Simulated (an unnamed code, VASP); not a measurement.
**IrO2 in two plane-wave programs**

Aim: how closely do two programs agree when they are given the same cell, functional and k mesh? The cell is taken from a series of runs on this material, whose earlier steps may have relaxed or scaled it; both programs get it as it stands.

Main program and level: unnamed code; plane waves, with VASP 6.6.1 beside it; single point at PBE.

## (1) Set-up

It takes space group P4_2/mnm (No. 136, tetragonal). Conventional cell: a = 4.505 Å, b = 4.505 Å, c = 3.159 Å, α = 90.00°, β = 90.00°, γ = 90.00°. Nearest to Ir lie 6 O at 1.96 to 2.00 Å. Nearest to O lie 3 Ir at 1.96 to 2.00 Å. Farther neighbours and most contacts between anions are not listed.

## (2) the unnamed code: single point, PBE

The unnamed code runs on its default PAW (the set named soft_2) files.

A single point gives forces, pressure and levels at one fixed geometry, so differences don't come from the geometry; what else differs is listed under the comparison.

input.yaml reads:

```yaml
crystal:
  lattice:
    - [4.5051, 0.0, 0.0]
    - [0.0, 4.5051, 0.0]
    - [0.0, 0.0, 3.1586]
  atoms:
    - { symbol: Ir, position: [0.5, 0.5, 0.5] }
    - { symbol: Ir, position: [0.0, 0.0, 0.0] }
    - { symbol: O, position: [0.8077, 0.1923, 0.5] }
    - { symbol: O, position: [0.6923, 0.6923, 0.0] }
    - { symbol: O, position: [0.1923, 0.8077, 0.5] }
    - { symbol: O, position: [0.3077, 0.3077, 0.0] }
kpoints:
  mp_grid: { grid: [5, 5, 8] }
  band_path:
    path:
      - [[0.0, 0.0, 0.0], [0.0, 0.5, 0.0], [0.5, 0.5, 0.0], [0.0, 0.0, 0.0], [0.0, 0.0, 0.5], [0.0, 0.5, 0.5], [0.5, 0.5, 0.5], [0.0, 0.0, 0.5]]
      - [[0.0, 0.5, 0.0], [0.0, 0.5, 0.5]]
      - [[0.5, 0.5, 0.0], [0.5, 0.5, 0.5]]
    npoints: 5
scf:
  occupations: { method: fermi_dirac, width: 0.05 }
  n_extra_bands: 10
hamiltonian:
  xc: pbe
  pseudopotentials: { kind: paw }
output:
  forces: true
  stress: true
  populations: true
  write_bands: true
```

Started as:

```bash
$ dft run input.yaml --threads 4 --pin off --max-ram 8192MiB --backend cpu --events-out ev --progress --plain --runs-dir out
```

Numbers of over 12 decimals in the logs are rounded to 6 here.

Output:

```text
scf.n_extra_bands = 10 over 29 filled bands (N_el = 58.0): the run solves 39 bands
Engine: dft, x86_64-unknown-linux-gnu
Pseudopotentials: kind: paw
Pseudopotential: Ir, paw, valence charge 17, recommended cutoff 420 eV (normal), Ir.paw
Pseudopotential: O, paw, valence charge 6, recommended cutoff 420 eV (normal), O.paw
Functional definition: PBE
  parameter kappa = 0.804
  parameter beta = 0.066725
  exchange = pbe_x(kappa = kappa, mu = beta*pi^2/3)
  correlation = pbe_c(beta = beta)
Crystal: 6 atoms, lattice volume = 64.107 Å³
Basis set: ecut = 420 eV, 1243 PW (Γ), exchange–correlation on 64×64×48 points (8 copies of the dense FFT grid, shifted against one another)
Bands: 39, of which v1, the nominal top of the filled ones, is band 29 counted from 1 (28 counted from 0)
Symmetry: 16 space group operations
Space group: P42/mnm (ITA 136), of the structure as read, at distance tolerance 4.0e-5 Å
k-points: 30 of 200
Non-local potential: Ir, projectors of the file, l = 0: 3, l = 1: 2, l = 2: 2, l = 3: 1
Non-local potential: O, projectors of the file, l = 0: 2, l = 1: 2, l = 2: 1
PAW form: soft (Blöchl's): semilocal exchange-correlation on the pseudo side does not see the compensation charge
PAW one-centre angular grid: Ir, 590 points (default); XC on 64 Gauss nodes
PAW one-centre angular grid: O, 110 points (default); XC on 64 Gauss nodes
Initial density: superposition of atomic densities (neutral atoms: chi_scale 0, normalization atom), corrected by the library's trained network
Initial wavefunctions: pseudopotential atomic-orbital guess
Functional: x = pbe(κ = 0.804, μ = 0.219515), c = pbe(β = 0.066725)
SCF iter   1: F=—  HF=-26135.238148 eV  |F-HF|=—  |Δ(HF+E_count)|=         —  Δρ=3.43e-3  dr2=4.91e-3  ethr=1.77e-3  ⟨swp⟩=5.8  Hψ=4420  notcnv=0  defer=14
preconditioner: auto → LDOS  [metal: Δε(μ)=0.033 eV  Ē_g=13.955 eV  σ=0.050 eV  W_gap=0.16  n_scr=18 (ndim 8)  ℏωp=30.1 eV  f_vac=0.033  D(μ)=3.71/eV (n_scr^D=38)  β→1.0]
SCF iter   2: F=—  HF=-26135.240642 eV  |F-HF|=—  |Δ(HF+E_count)|=   2.49e-3  Δρ=1.52e-3  dr2=5.54e-4  ethr=8.47e-6  ⟨swp⟩=2.3  Hψ=2141  notcnv=0  defer=104
SCF iter   3: F=—  HF=-26135.240634 eV  |F-HF|=—  |Δ(HF+E_count)|=   7.83e-6  Δρ=7.32e-4  dr2=3.67e-4  ethr=9.55e-7  ⟨swp⟩=2.5  Hψ=1922  notcnv=0  defer=104
SCF iter   4: F=—  HF=-26135.240561 eV  |F-HF|=—  |Δ(HF+E_count)|=   7.31e-5  Δρ=2.35e-4  dr2=1.72e-5  ethr=6.33e-7  ⟨swp⟩=2.5  Hψ=1577  notcnv=0  defer=104
SCF iter   5: F=—  HF=-26135.240460 eV  |F-HF|=—  |Δ(HF+E_count)|=   1.01e-4  Δρ=6.60e-5  dr2=1.93e-6  ethr=2.97e-8  ⟨swp⟩=2.5  Hψ=1762  notcnv=0  defer=104
SCF iter   6: F=-26135.240460 eV  HF=-26135.240460 eV  |F-HF|=1.94e-8  |Δ(HF+E_count)|=   3.24e-7  Δρ=1.01e-5  dr2=4.22e-8  ethr=1.72e-10  ⟨swp⟩=7.6  Hψ=5611  notcnv=0
SCF 1 converged in 6 iterations: F = -26135.240460 eV  dr2 = 4.22e-8
  greatest PAW one-centre occupation: 1.000 electrons in one spin orbital (limit 2), on the Ir atom at site 1 (counted from 0), in its partial waves of l = 0
NSCF: frozen V_eff on 48 k-points
SCF converged after 6 iterations
Free energy (F): -26135.240460 eV
Harris-Foulkes:  -26135.240460 eV  (|F-HF|=1.94e-8)
Internal energy: -26135.210853 eV  (E = F + TS)
E sigma→0 (E₀):  -26135.225656 eV
Entropy (-TS):   -0.029607 eV (-4.935 meV/atom)
Fermi energy:    14.471985 eV
--- Per-component energies (eV) ---
  E_band       = -459.036494
  E_kinetic    = 1941.790471
  E_local      = -4461.848566  (includes V_loc(G=0)·N_el)
  E_nonlocal   = 339.133854
  E_hartree    = 1648.377186
  E_xc         = -825.491953
  E_vxc        = -969.551305  (∫ρ·V_xc dr)
  E_paw        = -19078.650905  (= ΣΔE_a)
  E_vpaw       = -605.323118  (= ΣTr[D̂ρ^β])
  E_aug_tail   = 0.010022  (compensation charges beyond the density's cutoff)
  E_ewald      = -5698.530962
  E_smearing   = -0.029607  (= −TS)
  E_closure    = -0.000000  (closes the sum)
  Σ components = -26135.240460   (vs F -26135.240460, Δ=0.00e0)
--- Forces (eV/Å), atoms counted from 1 ---
  atom   1  Ir     0.00000000     0.00000000     0.00000000
  atom   2  Ir     0.00000000    -0.00000000     0.00000000
  atom   3  O      0.07146215    -0.07146215     0.00000000
  atom   4  O     -0.07146215    -0.07146215     0.00000000
  atom   5  O     -0.07146215     0.07146215     0.00000000
  atom   6  O      0.07146215     0.07146215     0.00000000
  max |Σ_I F_I| component: 1.39e-17 eV/Å
--- Stress (GPa, compression-positive) ---
        4.729127       0.000000       0.000000
        0.000000       4.729127       0.000000
        0.000000       0.000000       5.680505
  P = ⅓ Tr σ = 5.0463 GPa (50.463 kbar)
--- Band table (eV; the first three rows and the last of 30) ---
  k-point 0: bands = [... 25 lower, 12.0589, 12.0991, 12.1303, 12.2358, 15.2663, 15.7030, 18.6261, 18.6261, ... 6 higher]
  k-point 1: bands = [... 25 lower, 12.3841, 12.3915, 12.8518, 12.8518, 15.5427, 15.6255, 18.2250, 18.2250, ... 6 higher]
  k-point 2: bands = [... 25 lower, 12.5652, 12.8279, 13.7541, 13.7541, 15.0983, 16.3722, 17.5117, 17.5117, ... 6 higher]
  k-point 29: bands = [... 25 lower, 12.6728, 12.6911, 13.2820, 13.9283, 14.5030, 16.1819, 16.7521, 17.7655, ... 6 higher]
--- Löwdin populations: 6 sites ---
  site symbol       q [e]
     0     Ir     15.5847
     1     Ir     15.5847
     2      O      6.6493
     3      O      6.6493
     4      O      6.6493
     5      O      6.6493
  spilling = 0.004021 (of n_electrons = 58.000000)
```

Elapsed: 1.6 s, on 4 threads of AMD EPYC 7B13 (Zen 3), shared host; peak memory 0.45 GiB.

## (3) VASP: single point, PBE

The same cell, functional, mesh and smearing now go to VASP, with its own data sets and cutoff.

Lines of VASP's logs that name or quote its potential files are left out.

INCAR reads:

```
SYSTEM = IrO2
PREC = Accurate
ENCUT = 520
EDIFF = 1E-06
NELM = 100
ISMEAR = -1
SIGMA = 0.05
LREAL = .FALSE.
ALGO = Normal
GGA = PE
NBANDS = 27
LASPH = .TRUE.
LORBIT = 11
LWAVE = .FALSE.
LCHARG = .FALSE.
KPAR = 2
ISIF = 2
```

POSCAR reads:

```
IrO2
1.0
    4.5051000000      0.0000000000      0.0000000000
    0.0000000000      4.5051000000      0.0000000000
    0.0000000000      0.0000000000      3.1586000000
Ir O
2 4
Direct
    0.5000000000      0.5000000000      0.5000000000
    0.0000000000      0.0000000000      0.0000000000
    0.8077000000      0.1923000000      0.5000000000
    0.6923000000      0.6923000000      0.0000000000
    0.1923000000      0.8077000000      0.5000000000
    0.3077000000      0.3077000000      0.0000000000
```

KPOINTS reads:

```
Automatic mesh
0
Gamma
5 5 8
0 0 0
```

Potentials, in the order of the species: Ir and O (PBE family, release 64).

Started as:

```bash
$ mpirun -np 2 vasp_std
```

Output:

```text
[banner, memory and clock lines left out]
running    2 mpi-ranks, on    1 nodes
 distrk:  each k-point on    1 cores,    2 groups
 distr:  one band on    1 cores,    1 groups

 POSCAR found type information on POSCAR IrO
 POSCAR found :  2 types and       6 ions
 LDA part: xc-table for (Slater+PW92), standard interpolation
 POSCAR, INCAR and KPOINTS ok, starting setup
 FFT: planning ... GRIDC
 FFT: planning ... GRID_SOFT
 FFT: planning ... GRID
 WAVECAR not read
 entering main loop
       N       E                     dE             d eps       ncg     rms          rms(c)
DAV:   1     0.465984672277E+03    0.46598E+03   -0.21563E+04  1620   0.155E+03
DAV:   2     0.345977796198E+01   -0.46252E+03   -0.44656E+03  1649   0.445E+02
DAV:   3    -0.480683172583E+02   -0.51528E+02   -0.49555E+02  2158   0.151E+02
DAV:   4    -0.501224672068E+02   -0.20541E+01   -0.20377E+01  1918   0.300E+01
DAV:   5    -0.501726009963E+02   -0.50134E-01   -0.50109E-01  2104   0.463E+00    0.480E+01
DAV:   6    -0.429879233298E+02    0.71847E+01   -0.37507E+01  2418   0.588E+01    0.215E+01
DAV:   7    -0.423425161554E+02    0.64541E+00   -0.49098E+00  2433   0.284E+01    0.150E+01
DAV:   8    -0.422356843745E+02    0.10683E+00   -0.55686E-01  2495   0.885E+00    0.654E-01
DAV:   9    -0.422319833373E+02    0.37010E-02   -0.33481E-02  1719   0.140E+00    0.374E-01
DAV:  10    -0.422302514130E+02    0.17319E-02   -0.90549E-03  2003   0.106E+00    0.317E-01
DAV:  11    -0.422301430661E+02    0.10835E-03   -0.75977E-04  2302   0.239E-01    0.821E-02
DAV:  12    -0.422301413269E+02    0.17392E-05   -0.10742E-04  1844   0.837E-02    0.866E-03
DAV:  13    -0.422301414692E+02   -0.14232E-06   -0.69864E-06  2319   0.307E-02
   1 F= -.42230141E+02 E0= -.42215274E+02  d E =-.297346E-01
```

Hardware: 2 MPI ranks of AMD EPYC 7R32 (Zen 2), shared host.

Parts of OUTCAR (step 3):

```text
ion  position               nearest neighbor table
   1  0.500  0.500  0.500-   3 1.96   5 1.96   4 2.00   6 2.00   4 2.00   6 2.00
   2  0.000  0.000  0.000-   4 1.96   6 1.96   5 2.00   3 2.00   3 2.00   5 2.00
   3  0.808  0.192  0.500-   1 1.96   2 2.00   2 2.00
   4  0.692  0.692  0.000-   2 1.96   1 2.00   1 2.00
   5  0.192  0.808  0.500-   1 1.96   2 2.00   2 2.00
   6  0.308  0.308  0.000-   2 1.96   1 2.00   1 2.00

  LATTYP: Found a simple tetragonal cell.
 ALAT       =     4.5051000000
 C/A-ratio  =     0.7011165124

 Subroutine GETGRP returns: Found 16 space group operations
 (whereof  8 operations were pure point group operations)

The static configuration has the point symmetry D_2h.
 The point group associated with its full space group is D_4h.

 Found     30 irreducible k-points:

   k-points           NKPTS =     30   k-points in BZ     NKDIM =     30   number of bands    NBANDS=     27

   dimension x,y,z NGX =    36 NGY =   36 NGZ =   24
   dimension x,y,z NGXF=    72 NGYF=   72 NGZF=   48

   ENCUT  =  520.0 eV  38.22 Ry    6.18 a.u.   8.38  8.38  5.87*2*pi/ulx,y,z

   NELECT =      42.0000    total number of electrons

 k-points in reciprocal lattice and weights: Automatic mesh
   0.00000000  0.00000000  0.00000000       0.005
   0.20000000  0.00000000  0.00000000       0.020
   0.40000000  0.00000000  0.00000000       0.020
   0.20000000  0.20000000  0.00000000       0.020
   0.40000000  0.20000000  0.00000000       0.040
   0.40000000  0.40000000  0.00000000       0.020
   0.00000000  0.00000000  0.12500000       0.010
   0.20000000  0.00000000  0.12500000       0.040
   0.40000000  0.00000000  0.12500000       0.040
[...]
0.40000000  0.20000000  0.50000000       0.040
   0.40000000  0.40000000  0.50000000       0.020

 average (electrostatic) potential at core
       1 -53.5121       2 -53.5121       3 -70.5999       4 -70.5999       5 -70.5999
       6 -70.5999

 E-fermi :   6.1951

 k-point     1 :       0.0000    0.0000    0.0000
  band No.  band energies     occupation
    ...
     17       3.7605      2.00000
     18       3.7605      2.00000
     19       3.8090      2.00000
     20       3.8899      2.00000
     21       3.9462      2.00000
     22       6.9340      0.00000
     23       7.4167      0.00000
     24      10.3170      0.00000
     25      10.3170      0.00000
     26      10.4042      0.00000
    ...

 k-point     2 :       0.2000    0.0000    0.0000
  band No.  band energies     occupation
    ...
     17       3.9553      2.00000
     18       4.1101      2.00000
     19       4.3490      2.00000
     20       4.3552      2.00000
     21       4.4793      2.00000
     22       7.0886      0.00000
     23       7.6122      0.00000
     24      10.0941      0.00000
     25      10.1471      0.00000
     26      11.0757      0.00000
    ...

 k-point     3 :       0.4000    0.0000    0.0000
  band No.  band energies     occupation
    ...
     17       4.3873      2.00000
     18       4.5530      2.00000
     19       4.7284      2.00000
     20       4.9004      2.00000
     21       5.4104      2.00000
     22       6.3315      0.12260
     23       9.0434      0.00000
     24       9.7521      0.00000
     25       9.8117      0.00000
     26      10.4870      0.00000
    ...

  Total        2.7755466      2.7755466      3.4974838      0.0000000      0.0000000      0.0000000
  in kB       69.3674308     69.3674308     87.4103355      0.0000000      0.0000000      0.0000000
  external PRESSURE =      75.3817323 kB  Pullay stress =       0.0000000 kB

  energy-cutoff  :      520.00
  volume of cell :       64.11
      direct lattice vectors                 reciprocal lattice vectors
     4.505100000  0.000000000  0.000000000     0.221970655  0.000000000  0.000000000
     0.000000000  4.505100000  0.000000000     0.000000000  0.221970655  0.000000000
     0.000000000  0.000000000  3.158600000     0.000000000  0.000000000  0.316595960

 POSITION                                       TOTAL-FORCE (eV/Angst)
 -----------------------------------------------------------------------------------
      2.25255      2.25255      1.57930        -0.000000     -0.000000      0.000000
      0.00000      0.00000      0.00000        -0.000000     -0.000000      0.000000
      3.63877      0.86633      1.57930         0.071202     -0.071202      0.000000
      3.11888      3.11888      0.00000        -0.071202     -0.071202      0.000000
      0.86633      3.63877      1.57930        -0.071202      0.071202     -0.000000
      1.38622      1.38622      0.00000         0.071202      0.071202     -0.000000
 -----------------------------------------------------------------------------------
    total drift:                                0.000000     -0.000000     -0.000000

  FREE ENERGIE OF THE ION-ELECTRON SYSTEM (eV)
  ---------------------------------------------------
  free  energy   TOTEN  =       -42.2301414692 eV

  energy  without entropy=      -42.2004068638  energy(sigma->0) =      -42.21527417

 total charge
# of ion       s       p       d       tot
------------------------------------------
    1        0.625   0.832   6.882   8.339
    2        0.625   0.832   6.882   8.339
    3        1.554   3.458   0.000   5.012
    4        1.554   3.458   0.000   5.012
    5        1.554   3.458   0.000   5.012
    6        1.554   3.458   0.000   5.012
--------------------------------------------------
tot          7.464  15.496  13.765  36.725

[... 3 further parts left out ...]
```

This run has no spin polarisation, although Ir can carry a moment.

## (4) Side by side

Known differences besides the PAW data sets themselves: the data sets hold 58 valence electrons in the unnamed code (default PAW (the set named soft_2) files) and 42 in VASP; the cutoff is 420 eV in the unnamed code and 520 eV in VASP. Total energies have different zeros and are not compared.

The two programs side by side:

```
      quantity  unnamed  VASP  difference
pressure (GPa)    5.05  7.54       -2.49
```

Forces (eV/Å; atoms numbered as in POSCAR):

```
atom        unnamed x, y, z           VASP x, y, z
 Ir1    0.000, 0.000, 0.000    0.000, 0.000, 0.000
 Ir2    0.000, 0.000, 0.000    0.000, 0.000, 0.000
  O3   0.071, -0.071, 0.000   0.071, -0.071, 0.000
  O4  -0.071, -0.071, 0.000  -0.071, -0.071, 0.000
  O5   -0.071, 0.071, 0.000   -0.071, 0.071, 0.000
  O6    0.071, 0.071, 0.000    0.071, 0.071, 0.000
```

The forces differ by 0.2 meV/Å r.m.s., which is 0.4 % of the r.m.s. force of 0.05 eV/Å (both taken over all components).

## (5) Looking for the cause

The difference is large enough to ask for its cause, so further runs change the set-up of one program at a time, as the table lists.

```
                                                             run  difference in pressure (GPa)
                                                        as above                          -2.5
VASP with the data sets Ir_sv_GW and O_GW and a cutoff of 670 eV                          0.39
      VASP with the data sets Ir and O_h and a cutoff of 1230 eV                          -2.2
```

## (6) What came out

```
difference in pressure (single point, PBE) : -2.5 GPa
```

In words: The difference in pressure is -2.5 GPa (single point, PBE), beyond the 1 GPa picked in this series as the mark of a large difference. For single point, PBE: with VASP with the data sets Ir_sv_GW and O_GW and a cutoff of 670 eV the difference in pressure shrinks in size, from -2.5 to 0.39 GPa. Differences of this kind measure data sets and numerical settings, not the functional's error against experiment.

[Lines on the potential files, build, host, timing and source positions are cut from VASP's logs without a mark.]

[Logs are printed without paths, hosts, clocks, repeated set-up lines and the standing remarks that a program may print on its own settings, such as how far it seeks lower states.]

[Hosts, paths, dates, database ids (printed as entryN), source tags and the programs' standing remarks are cut or masked in the printed files.]
